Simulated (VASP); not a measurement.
# GaAs: relaxation of the cell

GaAs, F-43m (no. 216), 2 atoms in the cell. HSE06; PAW potentials As, Ga_d (PBE set).

## Input

INCAR.step1:
```
PREC     = Accurate       # precision mode
ENCUT    = 430            # plane-wave cutoff, eV
EDIFF    = 1E-8           # SCF threshold, eV
ISMEAR   = 0              # smearing method
SIGMA    = 0.02           # smearing width, eV
LREAL    = F              # projectors in reciprocal space
LASPH    = T              # aspherical terms in the spheres
ALGO     = Normal         # electronic algorithm
NELM     = 120            # most SCF steps
LWAVE    = F              # write WAVECAR
LCHARG   = F              # write CHGCAR
GGA      = PE             # functional
LHFCALC  = T              # exact exchange
HFSCREEN = 0.2            # screening, 1/A
PRECFOCK = Normal       
IBRION   = 2              # ionic algorithm
ISIF     = 3              # what is computed and relaxed
NSW      = 60             # ionic steps
EDIFFG   = -0.005         # ionic threshold
KPAR     = 8             
```

INCAR.step2, as INCAR.step1 but for:
```
- IBRION = 2
- EDIFFG = -0.005
+ IBRION = 1
+ EDIFFG = -0.001
```

KPOINTS:
```
k-points
0
Gamma
  5 5 5
```

POSCAR.step1:
```
GaAs
1.0
    0.0000000000      2.8268500000      2.8268500000
    2.8268500000      0.0000000000      2.8268500000
    2.8268500000      2.8268500000      0.0000000000
As Ga
1 1
Direct
    0.7500000000      0.7500000000      0.7500000000
    0.0000000000      0.0000000000      0.0000000000
```

Commands (each step's output is kept before the next begins):
```
cat potpaw_PBE.64/As/POTCAR potpaw_PBE.64/Ga_d/POTCAR > POTCAR
cp INCAR.step1 INCAR
cp POSCAR.step1 POSCAR
mpirun -np 8 vasp_std > vasp.out
cp CONTCAR POSCAR
cp INCAR.step2 INCAR
mpirun -np 8 vasp_std > vasp.out
```

## Result

- Volume (A^3): 45.691
- Pressure left (GPa): -0.01
- Ionic steps: 7
- SCF steps in all: 105

Ionic steps (each pass sets up its plane waves anew for its first cell):

| Pass | Step | Energy (eV) | Volume (A^3/atom) | Pressure (GPa) | SCF steps |
|---|---|---|---|---|---|
| 1 | 1 | -9.84150 | 22.5896 | 0.85 | 27 |
| 1 | 2 | -9.84241 | 22.9842 | -0.46 | 17 |
| 1 | 3 | -9.84282 | 22.8415 | 0.01 | 14 |
| 2 | 4 | -9.84325 | 22.8415 | 0.01 | 27 |
| 2 | 5 | -9.84325 | 22.8471 | -0.01 | 9 |
| 2 | 6 | -9.84325 | 22.8445 | 0.01 | 6 |
| 2 | 7 | -9.84325 | 22.8457 | -0.01 | 5 |

The volume after each pass is 22.8415, 22.8457 A^3/atom.

VASP 6.6.1 took 753 s on 8 cores (Intel Xeon 6975P-C (Granite Rapids)), a shared host.
